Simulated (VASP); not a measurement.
# BiClO (P4/nmm) in VASP: a series of runs

Runs on BiClO. Level: r2SCAN. Tasks: single point.

All numbers are computed with VASP 6.6.1; they aren't measurements. Logs are shortened: lines on timing, memory, paths and dates and some standing lists are left out, and cuts for length are marked.

## 1. The cell of the first run

The structure is tetragonal, space group P4/nmm (No. 129). Conventional cell: a = 3.820 Å, b = 3.820 Å, c = 6.931 Å, α = 90.00°, β = 90.00°, γ = 90.00°. Bi (site symmetry 4mm) has 4 O at 2.28 Å and 4 Cl at 2.98 Å within 3.0 Å. Within 3.9 Å of Cl (site symmetry 4mm) lie 6 Bi at 2.98 to 3.75 Å and 4 O at 3.15 Å and 8 Cl at 3.32 to 3.82 Å. O (site symmetry -4m2) has 4 Bi at 2.28 Å and 4 O at 2.70 Å within 3.0 Å.

## 2. Single point, r2SCAN (16.85 Å³/atom)

File POSCAR:

```
BiClO
1.0
    3.8196727777      0.0000000000      0.0000000000
    0.0000000000      3.8196727777      0.0000000000
    0.0000000000      0.0000000000      6.9314226420
Bi Cl O
2 2 2
Direct
    0.5000000000      0.0000000000      0.3198372718
    0.0000000000      0.5000000000      0.6801627282
    0.0000000000      0.5000000000      0.1389643552
    0.5000000000      0.0000000000      0.8610356448
    0.0000000000      0.0000000000      0.5000000000
    0.5000000000      0.5000000000      0.5000000000
```

File INCAR.step1:

```
ALGO     = Normal         # electronic algorithm
EDIFF    = 1E-4           # SCF threshold, eV
ENCUT    = 520            # plane-wave cutoff, eV
GGA      = PE             # functional
ISMEAR   = 0              # smearing method
LASPH    = T              # aspherical terms in the spheres
LCHARG   = F              # write CHGCAR
LREAL    = F              # projectors in reciprocal space
LWAVE    = T              # write WAVECAR
NBANDS   = 37             # bands
NELM     = 60             # most SCF steps
PREC     = Accurate       # precision mode
SIGMA    = 0.02           # smearing width, eV
```

File INCAR.step2:

```
ALGO     = Normal         # electronic algorithm
EDIFF    = 1E-6           # SCF threshold, eV
ENCUT    = 520            # plane-wave cutoff, eV
ISIF     = 2              # what is computed and relaxed
ISMEAR   = 0              # smearing method
ISTART   = 1            
LASPH    = T              # aspherical terms in the spheres
LCHARG   = T              # write CHGCAR
LELF     = T              # ELF
LMIXTAU  = T            
LREAL    = F              # projectors in reciprocal space
LVHAR    = T            
LWAVE    = F              # write WAVECAR
METAGGA  = R2SCAN         # meta-GGA
NBANDS   = 37             # bands
NELM     = 60             # most SCF steps
PREC     = Accurate       # precision mode
SIGMA    = 0.02           # smearing width, eV
```

File KPOINTS:

```
k-points
0
Gamma
  6 6 4
```

Potentials or basis: VASP PAW PBE potentials, release 64 (Bi_d, Cl, O).

Launch:

```console
$ cat potpaw_PBE.64/Bi_d/POTCAR potpaw_PBE.64/Cl/POTCAR potpaw_PBE.64/O/POTCAR > POTCAR
$ cp INCAR.step1 INCAR
$ mpirun -np 1 vasp_std > vasp.out
$ cp INCAR.step2 INCAR
$ mpirun -np 1 vasp_std > vasp.out
```

OUTCAR:

```text
EDIFF = 1E-6
   ENCUT = 520
   ISIF = 2
   ISMEAR = 0
   ISTART = 1
   LASPH = T
   LREAL = F
   METAGGA = R2SCAN
   NELM = 60
   PREC = Accurate

 ion  position               nearest neighbor table
   1  0.500  0.000  0.320-   5 2.28   6 2.28   6 2.28   5 2.28   3 2.98   3 2.98   3 2.98   3 2.98
                             4 3.18   2 3.68   2 3.68   2 3.68   2 3.68
   2  0.000  0.500  0.680-   5 2.28   6 2.28   5 2.28   6 2.28   4 2.98   4 2.98   4 2.98   4 2.98
                             3 3.18   1 3.68   1 3.68   1 3.68   1 3.68
   3  0.000  0.500  0.139-   1 2.98   1 2.98   1 2.98   1 2.98   2 3.18
   4  0.500  0.000  0.861-   2 2.98   2 2.98   2 2.98   2 2.98   1 3.18
   5  0.000  0.000  0.500-   1 2.28   2 2.28   2 2.28   1 2.28
   6  0.500  0.500  0.500-   1 2.28   2 2.28   1 2.28   2 2.28

  LATTYP: Found a simple tetragonal cell.
 ALAT       =     3.8196727777
 C/A-ratio  =     1.8146639897

  Lattice vectors:

 A1 = (   3.8196727777,   0.0000000000,   0.0000000000)
 A2 = (   0.0000000000,   3.8196727777,   0.0000000000)
 A3 = (   0.0000000000,   0.0000000000,   6.9314226420)

Analysis of symmetry for initial positions (statically):
=====================================================================
 Subroutine PRICEL returns:
 Original cell was already a primitive cell.

 Routine SETGRP: Setting up the symmetry group for a
 simple tetragonal supercell.

 Subroutine GETGRP returns: Found 16 space group operations
 (whereof  8 operations were pure point group operations)
 out of a pool of 16 trial point group operations.

The static configuration has the point symmetry D_2d.
 The point group associated with its full space group is D_4h.

Analysis of symmetry for dynamics (positions and initial velocities):
=====================================================================
 Subroutine PRICEL returns:
 Original cell was already a primitive cell.

 Routine SETGRP: Setting up the symmetry group for a
 simple tetragonal supercell.

 Subroutine GETGRP returns: Found 16 space group operations
 (whereof  8 operations were pure point group operations)
 out of a pool of 16 trial point group operations.

The dynamic configuration has the point symmetry D_2d.
 The point group associated with its full space group is D_4h.

 Subroutine INISYM returns: Found 16 space group operations
 (whereof  8 operations are pure point group operations),
 and found     1 'primitive' translations

----------------------------------------------------------------------------------------

                                     Primitive cell

  volume of cell :     101.1288

  direct lattice vectors                    reciprocal lattice vectors
     3.819672778  0.000000000  0.000000000     0.261802531  0.000000000  0.000000000
     0.000000000  3.819672778  0.000000000     0.000000000  0.261802531  0.000000000
     0.000000000  0.000000000  6.931422642     0.000000000  0.000000000  0.144270527

  length of vectors
     3.819672778  3.819672778  6.931422642     0.261802531  0.261802531  0.144270527

  position of ions in fractional coordinates (direct lattice)
     0.500000000  0.000000000  0.319837272
     0.000000000  0.500000000  0.680162728
     0.000000000  0.500000000  0.138964355
     0.500000000  0.000000000  0.861035645
     0.000000000  0.000000000  0.500000000
     0.500000000  0.500000000  0.500000000

  ion indices of the primitive-cell ions
   primitive index   ion index
                 1           1
                 2           2
                 3           3
                 4           4
                 5           5
                 6           6

----------------------------------------------------------------------------------------

 KPOINTS: k-points

Automatic generation of k-mesh.
 Grid dimensions read from file:
 generate k-points for:    6    6    4

 Generating k-lattice:

  Cartesian coordinates                     Fractional coordinates (reciprocal lattice)
     0.043633755  0.000000000  0.000000000     0.166666667  0.000000000  0.000000000
     0.000000000  0.043633755  0.000000000     0.000000000  0.166666667  0.000000000
     0.000000000  0.000000000  0.036067632     0.000000000  0.000000000  0.250000000

  Length of vectors
     0.043633755  0.043633755  0.036067632

  Shift w.r.t. Gamma in fractional coordinates (k-lattice)
     0.000000000  0.000000000  0.000000000

 Subroutine IBZKPT returns following result:
 ===========================================

 Found     30 irreducible k-points:

 Following reciprocal coordinates:
            Coordinates               Weight
  0.000000  0.000000  0.000000      1.000000
  0.166667  0.000000  0.000000      4.000000
  0.333333  0.000000  0.000000      4.000000
  0.500000  0.000000  0.000000      2.000000
  0.166667  0.166667  0.000000      4.000000
  0.333333  0.166667  0.000000      8.000000
[... 16 lines left out ...]
  0.333333  0.000000  0.500000      4.000000
  0.500000  0.000000  0.500000      2.000000
 [... further k-points ...]
   k-points           NKPTS =     30   k-points in BZ     NKDIM =     30   number of bands    NBANDS=     37
   number of dos      NEDOS =    301   number of ions     NIONS =      6
   total plane-waves  NPLWV =  42336
   dimension x,y,z NGX =    28 NGY =   28 NGZ =   54
   dimension x,y,z NGXF=    56 NGYF=   56 NGZF=  108
   ions per type =               2   2   2
   NGX,Y,Z   is equivalent  to a cutoff of  12.19, 12.19, 12.95 a.u.
   NGXF,Y,Z  is equivalent  to a cutoff of  24.37, 24.37, 25.90 a.u.
 SYSTEM =  unknown system
   PREC   = accura    normal or accurate (medium, high low for compatibility)
   ISTART =      1    job   : 0-new  1-cont  2-samecut
   ICHARG =      0    charge: 1-file 2-atom 10-const
   ISPIN  =      1    spin polarized calculation?
   LNONCOLLINEAR =      F non collinear calculations
   LSORBIT =      F    spin-orbit coupling
   LASPH  =      T    aspherical Exc in radial PAW
   ENCUT  =  520.0 eV  38.22 Ry    6.18 a.u.   7.10  7.10 12.89*2*pi/ulx,y,z
   NELM   =     60;   NELMIN=  2; NELMDL=  0     # of ELM steps
   EDIFF  = 0.1E-05   stopping-criterion for ELM
   LREAL  =      F    real-space projection
   EDIFFG = 0.1E-04   stopping-criterion for IOM
   NSW    =      0    number of steps for IOM
   IBRION =     -1    ionic relax: 0-MD 1-quasi-New 2-CG
   NFREE  =      0    steps in history (QN), initial steepest desc. (CG)
   ISIF   =      2    stress and relaxation
   ISYM   =      2    0-nonsym 1-usesym 2-fastsym
   POTIM  = 0.5000    time-step for ionic-motion
   TEBEG  =    0.0;   TEEND  =   0.0 temperature during run
   PSTRESS=    0.0 pullay stress
   NELECT =      56.0000    total number of electrons
   NUPDOWN=      -1.0000    fix difference up-down
   EMIN   =  10.00;   EMAX   =-10.00  energy-range for DOS
   EFERMI =   0.00;   METHOD = LEGACY
   ISMEAR =     0;   SIGMA  =   0.02  broadening in eV -4-tet -1-fermi 0-gaus
   EFERMI_NEDOS =   21; number of points for ismear=-14 and -15
   IALGO  =     38    algorithm
   IMIX   =      4    mixing-type and parameters
     AMIX     =   0.40;   BMIX     =  1.00
     AMIX_MAG =   1.60;   BMIX_MAG =  1.00
  volume/ion in A,a.u.               =      16.85       113.74
  Fermi-wavevector in a.u.,A,eV,Ry     =   1.344351  2.540455 24.589524  1.807279
  Thomas-Fermi vector in A             =   2.472351
   LORBIT       =      0    0 simple, 1 ext, 2 COOP (PROOUT), +10 PAW based schemes
   METAGGA = R2SCAN    functional components
   LHFCALC =     F    Hartree Fock is set to
   AEXX    =    0.0000 exact exchange contribution
   IVDW    =     0    specifies the selected vdW correction
   LEPSILON=     F    determine dielectric tensor
   LRPA    =     F    only Hartree local field effects (RPA)
 non-spin polarized calculation
 Gauss-broadening in eV      SIGMA  =   0.02
  energy-cutoff  :      520.00
  volume of cell :      101.13
 maximum number of plane-waves:      2746
   NGX = 15   NGY = 15   NGZ = 25

 number of electron      55.9999989 magnetization

 Free energy of the ion-electron system (eV)
  ---------------------------------------------------
  ext. energy  EPLUGINS =         0.00000000
  ---------------------------------------------------
  free energy    TOTEN  =      -149.16466669 eV

  energy without entropy =     -149.16466669  energy(sigma->0) =     -149.16466669

 E-fermi :   5.9675     XC(G=0): -11.4686

 val. band max:        5.7967278746   @ k =   0.3333   0.0000   0.5000
 cond. band min:       8.9769697913   @ k =   0.0000   0.0000   0.5000
 fundamental gap:      3.1802419167
 Fermi energy:         5.9674612289

 k-point     1 :       0.0000    0.0000    0.0000
  band No.  band energies     occupation
      1     -16.8740      2.00000
      2     -16.5659      2.00000
      3     -16.5541      2.00000
      4     -16.5541      2.00000
      5     -16.5320      2.00000
      6     -16.4908      2.00000
[... 29 lines left out ...]
     36      15.7019      0.00000
     37      16.2415      0.00000

 k-point     2 :       0.1667    0.0000    0.0000
  band No.  band energies     occupation
      1     -16.8622      2.00000
      2     -16.5650      2.00000
      3     -16.5536      2.00000
      4     -16.5511      2.00000
      5     -16.5237      2.00000
      6     -16.5199      2.00000
[... 29 lines left out ...]
     36      16.2559      0.00000
     37      16.3323      0.00000

 k-point     3 :       0.3333    0.0000    0.0000
  band No.  band energies     occupation
      1     -16.8337      2.00000
      2     -16.6747      2.00000
      3     -16.5468      2.00000
      4     -16.5444      2.00000
      5     -16.5295      2.00000
      6     -16.5202      2.00000
[... 29 lines left out ...]
     36      16.3559      0.00000
     37      16.6863      0.00000

 k-point     4 :       0.5000    0.0000    0.0000
  band No.  band energies     occupation
      1     -16.7782      2.00000
      2     -16.7782      2.00000
      3     -16.5356      2.00000
      4     -16.5356      2.00000
      5     -16.5355      2.00000
      6     -16.5355      2.00000
[... 29 lines left out ...]
     36      16.3844      0.00000
     37      16.7267      0.00000
[... 683 lines left out ...]
      1     -16.8621      2.00000
      2     -16.5653      2.00000
      3     -16.5538      2.00000
      4     -16.5504      2.00000
      5     -16.5240      2.00000
      6     -16.5172      2.00000
[... 29 lines left out ...]
     36      16.1547      0.00000
     37      17.6261      0.00000

 k-point    23 :       0.3333    0.0000    0.5000
  band No.  band energies     occupation
      1     -16.8338      2.00000
      2     -16.6750      2.00000
      3     -16.5485      2.00000
      4     -16.5444      2.00000
      5     -16.5310      2.00000
      6     -16.5208      2.00000
[... 29 lines left out ...]
     36      17.2223      0.00000
     37      17.4951      0.00000

 k-point    24 :       0.5000    0.0000    0.5000
  band No.  band energies     occupation
      1     -16.7784      2.00000
      2     -16.7784      2.00000
      3     -16.5376      2.00000
      4     -16.5376      2.00000
      5     -16.5361      2.00000
      6     -16.5361      2.00000
[... 29 lines left out ...]
     36      17.0711      0.00000
     37      18.0574      0.00000

 [... further k-points ...]

------------------------ aborting loop because EDIFF is reached ----------------------------------------

  FORCE on cell =-STRESS in cart. coord.  units (eV):
  Direction    XX          YY          ZZ          XY          YZ          ZX
  --------------------------------------------------------------------------------------
  -------------------------------------------------------------------------------------
  Total        6.3213526      6.3213526      6.3075180      0.0000000      0.0000000      0.0000000
  in kB      100.1488344    100.1488344     99.9296532      0.0000000      0.0000000      0.0000000
  external PRESSURE =     100.0757740 kB  Pullay stress =       0.0000000 kB

 VOLUME and BASIS-vectors are now :
 -----------------------------------------------------------------------------
  energy-cutoff  :      520.00
  volume of cell :      101.13
      direct lattice vectors                 reciprocal lattice vectors
     3.819672778  0.000000000  0.000000000     0.261802531  0.000000000  0.000000000
     0.000000000  3.819672778  0.000000000     0.000000000  0.261802531  0.000000000
     0.000000000  0.000000000  6.931422642     0.000000000  0.000000000  0.144270527

 POSITION                                       TOTAL-FORCE (eV/Angst)
 -----------------------------------------------------------------------------------
      1.90984      0.00000      2.21693        -0.000000     -0.000000     -0.119377
      0.00000      1.90984      4.71450         0.000000     -0.000000      0.119377
      0.00000      1.90984      0.96322        -0.000000      0.000000     -0.012039
      1.90984      0.00000      5.96820        -0.000000     -0.000000      0.012039
      0.00000      0.00000      3.46571        -0.000000      0.000000     -0.000000
      1.90984      1.90984      3.46571        -0.000000     -0.000000     -0.000000
 -----------------------------------------------------------------------------------
    total drift:                                0.000000     -0.000000      0.000000

  FREE ENERGIE OF THE ION-ELECTRON SYSTEM (eV)
  ---------------------------------------------------
  free  energy   TOTEN  =      -149.1646666875 eV

  energy  without entropy=     -149.1646666875  energy(sigma->0) =     -149.16466669
```

Wall time 11 min (1 thread of Intel Xeon 8259CL, shared host); peak memory 0.26 GiB.

Results:

- Free energy: -149.1647 eV
- Pressure: 10.0 GPa
- Largest force: 0.119 eV/Å
- Band gap on the k mesh: 3.18 eV (least direct gap 3.44 eV)

Forces in eV/Å, atoms in the order of the input:
```
Bi   0.000  0.000 -0.119
Bi   0.000  0.000  0.119
Cl   0.000  0.000 -0.012
Cl   0.000  0.000  0.012
O    0.000  0.000  0.000
O    0.000  0.000  0.000
```

Levels at points of the mesh, in eV from the valence-band top:
```
           k point  band 26  band 27  band 28  band 29  band 30  band 31
(0.00, 0.00, 0.00)    -1.37    -1.37    -0.71     4.08     4.68     6.01
(0.50, 0.00, 0.00)    -1.22    -0.08    -0.08     5.22     5.22     5.71
(0.50, 0.50, 0.00)    -0.78    -0.78    -0.78     4.88     4.88     6.82
(0.00, 0.00, 0.50)    -1.12    -0.58    -0.26     3.18     3.79     6.16
(0.50, 0.00, 0.50)    -0.89    -0.16    -0.16     4.98     4.98     5.87
(0.50, 0.50, 0.50)    -1.96    -0.78    -0.78     5.30     5.30     7.11
```

Caveat: the cell stands under pressure; the PAW data sets were made with another functional, which shifts forces and pressure a little; spin-orbit coupling is left out, which moves the levels of the heavy elements. A k mesh can miss the band edges.

[end of part 1 of 2]
